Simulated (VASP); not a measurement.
# MnO2: structure and properties in VASP, part 2 of 8

Wanted: the relaxed cell of MnO2 and its properties. The start is a computed cell from the Materials Project.

VASP 6.6.1, plane waves and PAW; the level of theory is named at each step.

Still holding for the runs below: The magnetic state follows from one typed start and may not be the lowest. Experiment finds antiferromagnetic order in this phase (below 92.7 K, arxiv:2401.02109), so this ferromagnetic run describes another state. The k-mesh is coarse for a metal.

So far: The starting structure; Relaxing cell and atoms (PBE + U).

## 2. Relaxing cell and atoms (PBE + U) (continued)

Level of this step: PBE, DFT+U (Mn d 1 eV), spin-polarised from a ferromagnetic start; plane waves and PAW (Mn_pv, O) (VASP).

Relaxation path:

```tsv
step	energy less that of the first step (eV)	largest force (eV/Å)	pressure (GPa)	volume (Å³)
1	0.0000	0.0415	8.09	55.52
2	0.0071	0.2728	-7.62	59.35
3	-0.0442	0.1212	-0.01	57.32
4	-0.0442	0.1182	0.13	57.28
5	-0.0458	0.0079	0.14	57.38
```

```tsv
conventional cell, symmetrised	before	after	change
a (Å)	4.400	4.452	+1.2 %
b (Å)	4.400	4.452	+1.2 %
c (Å)	2.867	2.895	+1.0 %
volume (Å³/atom)	9.25	9.56	+3.4 %
```

The relaxed structure:

```xyz
6
Lattice="4.4516 0.0000 0.0000 0.0000 4.4516 0.0000 0.0000 0.0000 2.8954" Properties=species:S:1:pos:R:3 pbc="T T T"
Mn    2.2258    2.2258    1.4477
Mn    0.0000    0.0000    0.0000
O     3.5860    0.8655    1.4477
O     3.0913    3.0913    0.0000
O     0.8655    3.5860    1.4477
O     1.3603    1.3603    0.0000
```

Numbers from this step:

```yaml
electrons: 50
bands: 34
irreducible_k_points: 24
symmetry_operations: 16
free_energy_toten: -46.27 eV
energy_at_zero_smearing: -46.27 eV
fermi_energy: 4.765 eV
pressure: 0.1370 GPa
moment_of_the_cell_from_the_last_line_of_the_log: 6.002 μB
metallic: yes
scf_cycles_over_all_ionic_steps: 53
```

Spin moment in the PAW sphere by atom:

```tsv
atom	spin moment in the PAW sphere (μB)
Mn1	2.80
Mn2	2.80
O3	0.05
O4	0.05
O5	0.05
O6	0.05
```

It ends with a largest force of 0.008 eV/Å and a pressure of 0.14 GPa.

## 3. Second relaxation

A relaxation keeps the plane waves of the cell it began with, so it is repeated from the new cell, on a basis made for it.

INCAR reads:

```
SYSTEM = MnO2
PREC = Accurate
ENCUT = 520
EDIFF = 1E-06
NELM = 100
ISMEAR = 0
SIGMA = 0.05
LREAL = .FALSE.
ALGO = Normal
GGA = PE
NBANDS = 34
ISPIN = 2
MAGMOM = 4 4 0 0 0 0
LDAU = .TRUE.
LDAUTYPE = 2
LDAUL = 2 -1
LDAUU = 1 0
LDAUJ = 0 0
LDAUPRINT = 1
LASPH = .TRUE.
LMAXMIX = 4
LORBIT = 11
LWAVE = .FALSE.
LCHARG = .FALSE.
KPAR = 2
IBRION = 2
NSW = 60
ISIF = 3
EDIFFG = -0.01
```

POSCAR reads:

```
MnO2
1.0
    4.4515689296      0.0000000000      0.0000000000
    0.0000000000      4.4515689296      0.0000000000
    0.0000000000      0.0000000000      2.8954388431
Mn O
2 4
Direct
    0.5000000000      0.5000000000      0.5000000000
    0.0000000000      0.0000000000      0.0000000000
    0.8055697410      0.1944302590      0.5000000000
    0.6944302590      0.6944302590      0.0000000000
    0.1944302590      0.8055697410      0.5000000000
    0.3055697410      0.3055697410      0.0000000000
```

KPOINTS reads:

```
Automatic mesh
0
Gamma
5 5 7
0 0 0
```

The projector-augmented-wave data sets are Mn_pv and O (PBE family, release 64).

Launch:

```
$ mpirun -np 2 vasp_std
```

The log of the run:

```text
[... set-up lines as in an earlier step ...]
 entering main loop
       N       E                     dE             d eps       ncg     rms          rms(c)
DAV:   1     0.633806590036E+03    0.63381E+03   -0.28286E+04  3344   0.177E+03
DAV:   2    -0.171800526821E+01   -0.63552E+03   -0.57970E+03  3646   0.512E+02
DAV:   3    -0.610258140055E+02   -0.59308E+02   -0.58424E+02  3408   0.168E+02
DAV:   4    -0.621942088837E+02   -0.11684E+01   -0.11654E+01  3500   0.250E+01
DAV:   5    -0.622089018161E+02   -0.14693E-01   -0.14685E-01  3494   0.294E+00    0.433E+01
DAV:   6    -0.561265226616E+02    0.60824E+01   -0.10664E+02  3758   0.104E+02    0.543E+01
DAV:   7    -0.487663113120E+02    0.73602E+01   -0.68408E+01  3428   0.106E+02    0.213E+01
DAV:   8    -0.470512030867E+02    0.17151E+01   -0.65994E+00  3422   0.231E+01    0.989E+00
DAV:   9    -0.462602273014E+02    0.79098E+00   -0.16469E+00  4264   0.163E+01    0.388E+00
DAV:  10    -0.462839617993E+02   -0.23734E-01   -0.33078E-01  3418   0.396E+00    0.223E+00
DAV:  11    -0.462781126915E+02    0.58491E-02   -0.39597E-02  3450   0.181E+00    0.850E-01
DAV:  12    -0.462786944770E+02   -0.58179E-03   -0.53695E-03  3516   0.611E-01    0.408E-01
DAV:  13    -0.462777848289E+02    0.90965E-03   -0.97939E-04  3466   0.429E-01    0.178E-01
DAV:  14    -0.462776280859E+02    0.15674E-03   -0.12078E-03  3428   0.419E-01    0.411E-02
DAV:  15    -0.462776497997E+02   -0.21714E-04   -0.12534E-04  3390   0.749E-02    0.399E-02
DAV:  16    -0.462776455546E+02    0.42451E-05   -0.10894E-05  3422   0.369E-02    0.144E-02
DAV:  17    -0.462776446843E+02    0.87024E-06   -0.23046E-06  2250   0.180E-02
   1 F= -.46277645E+02 E0= -.46277471E+02  d E =-.462776E+02  mag=     6.0022
 curvature:   0.00 expect dE= 0.000E+00 dE for cont linesearch  0.000E+00
 trial: gam= 0.00000 g(F)=  0.119E-04 g(S)=  0.303E-04 ort = 0.000E+00 (trialstep = 0.100E+01)
 search vector abs. value=  0.422E-04
 reached required accuracy - stopping structural energy minimisation
```

Elapsed: 63 s, on 2 MPI ranks of AMD EPYC 7R43, shared host; peak memory 0.39 GiB.

OUTCAR, selected parts (step 3):

```text
  LATTYP: Found a simple tetragonal cell.
 ALAT       =     4.4515689296
 C/A-ratio  =     0.6504310927

 Found     24 irreducible k-points:

   ENCUT  =  520.0 eV  38.22 Ry    6.18 a.u.   8.28  8.28  5.38*2*pi/ulx,y,z

   NELECT =      50.0000    total number of electrons

atom =   1  type =  1  l = 2

 onsite density matrix

spin component  1

  0.6041  0.0000 -0.1970  0.0000  0.0000
  0.0000  0.7133  0.0000 -0.2385  0.0000
 -0.1970  0.0000  0.8232  0.0000 -0.0000
  0.0000 -0.2385  0.0000  0.7133  0.0000
  0.0000  0.0000 -0.0000  0.0000  0.9634

spin component  2

  0.2524  0.0000  0.1037  0.0000  0.0000
  0.0000  0.2507  0.0000  0.1056  0.0000
  0.1037  0.0000  0.1540  0.0000  0.0000
  0.0000  0.1056  0.0000  0.2507  0.0000
  0.0000  0.0000  0.0000  0.0000  0.1550

 occupancies and eigenvectors

  o =  0.0885  v =  0.0000  0.0000  0.0000  0.0000  0.0000 -0.5344  0.0000  0.8452 -0.0000 -0.0000      0.0000  0.0000  0.0000  0.0000  0.0000  0.0000  0.0000  0.0000  0.0000  0.0000
  o =  0.1451  v =  0.0000  0.0000  0.0000  0.0000  0.0000 -0.0000 -0.7071  0.0000  0.7071 -0.0000      0.0000  0.0000  0.0000  0.0000  0.0000  0.0000  0.0000  0.0000  0.0000  0.0000
  o =  0.1550  v =  0.0000  0.0000  0.0000  0.0000  0.0000  0.0000  0.0000 -0.0000 -0.0000 -1.0000      0.0000  0.0000  0.0000  0.0000  0.0000  0.0000  0.0000  0.0000  0.0000  0.0000
  o =  0.3180  v =  0.0000  0.0000  0.0000  0.0000  0.0000 -0.8452 -0.0000 -0.5344 -0.0000 -0.0000      0.0000  0.0000  0.0000  0.0000  0.0000  0.0000  0.0000  0.0000  0.0000  0.0000
  o =  0.3563  v =  0.0000  0.0000  0.0000  0.0000  0.0000  0.0000 -0.7071  0.0000 -0.7071  0.0000      0.0000  0.0000  0.0000  0.0000  0.0000  0.0000  0.0000  0.0000  0.0000  0.0000
  o =  0.4747  v =  0.0000 -0.7071  0.0000 -0.7071 -0.0000  0.0000  0.0000  0.0000  0.0000  0.0000      0.0000  0.0000  0.0000  0.0000  0.0000  0.0000  0.0000  0.0000  0.0000  0.0000
  o =  0.4882  v = -0.8620  0.0000 -0.5069  0.0000  0.0000  0.0000  0.0000  0.0000  0.0000  0.0000      0.0000  0.0000  0.0000  0.0000  0.0000  0.0000  0.0000  0.0000  0.0000  0.0000
  o =  0.9390  v = -0.5069  0.0000  0.8620  0.0000 -0.0000  0.0000  0.0000  0.0000  0.0000  0.0000      0.0000  0.0000  0.0000  0.0000  0.0000  0.0000  0.0000  0.0000  0.0000  0.0000
  o =  0.9518  v =  0.0000  0.7071  0.0000 -0.7071  0.0000  0.0000  0.0000  0.0000  0.0000  0.0000      0.0000  0.0000  0.0000  0.0000  0.0000  0.0000  0.0000  0.0000  0.0000  0.0000
  o =  0.9634  v =  0.0000 -0.0000  0.0000  0.0000  1.0000  0.0000  0.0000  0.0000  0.0000  0.0000      0.0000  0.0000  0.0000  0.0000  0.0000  0.0000  0.0000  0.0000  0.0000  0.0000

atom =   2  type =  1  l = 2

 onsite density matrix

spin component  1

  0.6041  0.0000  0.1970  0.0000 -0.0000
  0.0000  0.7133  0.0000  0.2385  0.0000
  0.1970  0.0000  0.8232  0.0000 -0.0000
  0.0000  0.2385  0.0000  0.7133  0.0000
 -0.0000  0.0000 -0.0000  0.0000  0.9634

spin component  2

  0.2524  0.0000 -0.1037  0.0000 -0.0000
  0.0000  0.2507  0.0000 -0.1056  0.0000
 -0.1037  0.0000  0.1540  0.0000 -0.0000
  0.0000 -0.1056  0.0000  0.2507  0.0000
 -0.0000  0.0000 -0.0000  0.0000  0.1550

 occupancies and eigenvectors

  o =  0.0885  v =  0.0000  0.0000  0.0000  0.0000  0.0000 -0.5344 -0.0000 -0.8452  0.0000 -0.0000      0.0000  0.0000  0.0000  0.0000  0.0000  0.0000  0.0000  0.0000  0.0000  0.0000
  o =  0.1451  v =  0.0000  0.0000  0.0000  0.0000  0.0000  0.0000 -0.7071  0.0000 -0.7071  0.0000      0.0000  0.0000  0.0000  0.0000  0.0000  0.0000  0.0000  0.0000  0.0000  0.0000
  o =  0.1550  v =  0.0000  0.0000  0.0000  0.0000  0.0000 -0.0000  0.0000 -0.0000  0.0000  1.0000      0.0000  0.0000  0.0000  0.0000  0.0000  0.0000  0.0000  0.0000  0.0000  0.0000
  o =  0.3180  v =  0.0000  0.0000  0.0000  0.0000  0.0000 -0.8452 -0.0000  0.5344  0.0000 -0.0000      0.0000  0.0000  0.0000  0.0000  0.0000  0.0000  0.0000  0.0000  0.0000  0.0000
  o =  0.3563  v =  0.0000  0.0000  0.0000  0.0000  0.0000  0.0000  0.7071  0.0000 -0.7071 -0.0000      0.0000  0.0000  0.0000  0.0000  0.0000  0.0000  0.0000  0.0000  0.0000  0.0000
  o =  0.4747  v =  0.0000  0.7071  0.0000 -0.7071 -0.0000  0.0000  0.0000  0.0000  0.0000  0.0000      0.0000  0.0000  0.0000  0.0000  0.0000  0.0000  0.0000  0.0000  0.0000  0.0000
  o =  0.4882  v = -0.8620  0.0000  0.5069  0.0000 -0.0000  0.0000  0.0000  0.0000  0.0000  0.0000      0.0000  0.0000  0.0000  0.0000  0.0000  0.0000  0.0000  0.0000  0.0000  0.0000
  o =  0.9390  v = -0.5069  0.0000 -0.8620  0.0000  0.0000  0.0000  0.0000  0.0000  0.0000  0.0000      0.0000  0.0000  0.0000  0.0000  0.0000  0.0000  0.0000  0.0000  0.0000  0.0000
  o =  0.9518  v =  0.0000  0.7071  0.0000  0.7071 -0.0000  0.0000  0.0000  0.0000  0.0000  0.0000      0.0000  0.0000  0.0000  0.0000  0.0000  0.0000  0.0000  0.0000  0.0000  0.0000
  o =  0.9634  v =  0.0000 -0.0000 -0.0000  0.0000 -1.0000  0.0000  0.0000  0.0000  0.0000  0.0000      0.0000  0.0000  0.0000  0.0000  0.0000  0.0000  0.0000  0.0000  0.0000  0.0000

 E-fermi :   4.7655

 spin component 1
 k-point     1 :       0.0000    0.0000    0.0000
  band No.  band energies     occupation
    ...
     25       3.9139      1.00000
     26       3.9139      1.00000
     27       4.4337      1.00000
     28       4.4606      1.00000
     29       4.6195      0.99998
     30       7.6158      0.00000
     31       7.6158      0.00000
     32       8.2038      0.00000
     33      12.4391      0.00000
     34      15.9181      0.00000

 k-point     2 :       0.2000    0.0000    0.0000
  band No.  band energies     occupation
    ...
     24       3.4836      1.00000
     25       3.5462      1.00000
     26       3.6928      1.00000
     27       4.3231      1.00000
     28       4.3456      1.00000
     29       5.4132      0.00000
     30       7.5320      0.00000
     31       7.5606      0.00000
     32       8.0354      0.00000
     33      12.9806      0.00000
    ...

 k-point     3 :       0.4000    0.0000    0.0000
  band No.  band energies     occupation
    ...
     24       3.2983      1.00000
     25       3.4439      1.00000
     26       3.5358      1.00000
     27       4.0959      1.00000
     28       4.1520      1.00000
     29       6.5339      0.00000
     30       7.4182      0.00000
     31       7.4485      0.00000
     32       7.4730      0.00000
     33      14.1974      0.00000
    ...

 k-point     4 :       0.2000    0.2000    0.0000
  band No.  band energies     occupation
    ...
     24       3.0389      1.00000
     25       3.5830      1.00000
     26       3.8610      1.00000
     27       4.2253      1.00000
     28       4.5474      1.00000
     29       5.5564      0.00000
     30       7.4331      0.00000
     31       7.6042      0.00000
     32       7.8284      0.00000
     33      13.4770      0.00000
    ...

  Total        0.0399610      0.0399610      0.0239870     -0.0000000      0.0000000      0.0000000
  in kB        1.1158513      1.1158513      0.6698010     -0.0000000      0.0000000      0.0000000
  external PRESSURE =       0.9671679 kB  Pullay stress =       0.0000000 kB

  energy-cutoff  :      520.00
  volume of cell :       57.38
      direct lattice vectors                 reciprocal lattice vectors
     4.451568930  0.000000000  0.000000000     0.224639900  0.000000000  0.000000000
     0.000000000  4.451568930  0.000000000     0.000000000  0.224639900  0.000000000
     0.000000000  0.000000000  2.895438843     0.000000000  0.000000000  0.345370790

 POSITION                                       TOTAL-FORCE (eV/Angst)
 -----------------------------------------------------------------------------------
      2.22578      2.22578      1.44772         0.000000     -0.000000      0.000000
      0.00000      0.00000      0.00000         0.000000     -0.000000      0.000000
      3.58605      0.86552      1.44772        -0.005549      0.005549      0.000000
      3.09130      3.09130      0.00000         0.005549      0.005549      0.000000
      0.86552      3.58605      1.44772         0.005549     -0.005549     -0.000000
      1.36026      1.36026      0.00000        -0.005549     -0.005549     -0.000000
 -----------------------------------------------------------------------------------
    total drift:                                0.000000      0.000000      0.000000

  FREE ENERGIE OF THE ION-ELECTRON SYSTEM (eV)
  ---------------------------------------------------
  free  energy   TOTEN  =       -46.2776446843 eV

  energy  without entropy=      -46.2772969700  energy(sigma->0) =      -46.27747083

 total charge
# of ion       s       p       d       tot
------------------------------------------
    1        0.342   6.443   4.847  11.633
    2        0.342   6.443   4.847  11.633
    3        1.568   3.454   0.000   5.021
    4        1.568   3.454   0.000   5.021
    5        1.568   3.454   0.000   5.021
    6        1.568   3.454   0.000   5.021
--------------------------------------------------
tot          6.955  26.701   9.695  43.351

[... 7 parts as in an earlier step ...]

[... 10 further parts left out ...]
```

CONTCAR:

```
MnO2
   1.00000000000000
     4.4515689295999996    0.0000000000000000    0.0000000000000000
     0.0000000000000000    4.4515689295999996    0.0000000000000000
     0.0000000000000000    0.0000000000000000    2.8954388431000000
  Mn              O
     2     4
Direct
     0.5000000000000000    0.5000000000000000    0.5000000000000000
     0.0000000000000000    0.0000000000000000    0.0000000000000000
     0.8055697409999993    0.1944302590000007    0.5000000000000000
     0.6944302590000007    0.6944302590000007    0.0000000000000000
     0.1944302590000007    0.8055697409999993    0.5000000000000000
     0.3055697409999993    0.3055697409999993    0.0000000000000000
```

Little changed from the start: no atom moved by 0.005 Å and no cell edge by 0.1 %.

Numbers from this step:

```
free energy (TOTEN)             : -46.28 eV
energy at zero smearing         : -46.28 eV
Fermi energy                    : 4.766 eV
pressure                        : 0.09672 GPa
SCF cycles over all ionic steps : 17
```

It ends with a largest force of 0.008 eV/Å and a pressure of 0.10 GPa. The volume moved by under 0.01 %: the run met its threshold at the first step.

(Part 2 of 8 ends here.)

[Lines on the potential files, build, host, timing and source positions are cut from VASP's logs without a mark.]

[Logs are printed without paths, hosts, clocks, repeated set-up lines and the standing remarks that a program may print on its own settings, such as how far it seeks lower states.]

[Hosts, paths, dates, database ids (printed as entryN), source tags and the programs' standing remarks are cut or masked in the printed files.]

[A measured line is paired with the nearest computed mode of its activity, which favours agreement.]

[In band tables of VASP the shares of atoms and orbitals are scaled to a sum of 1 inside the atoms' spheres.]
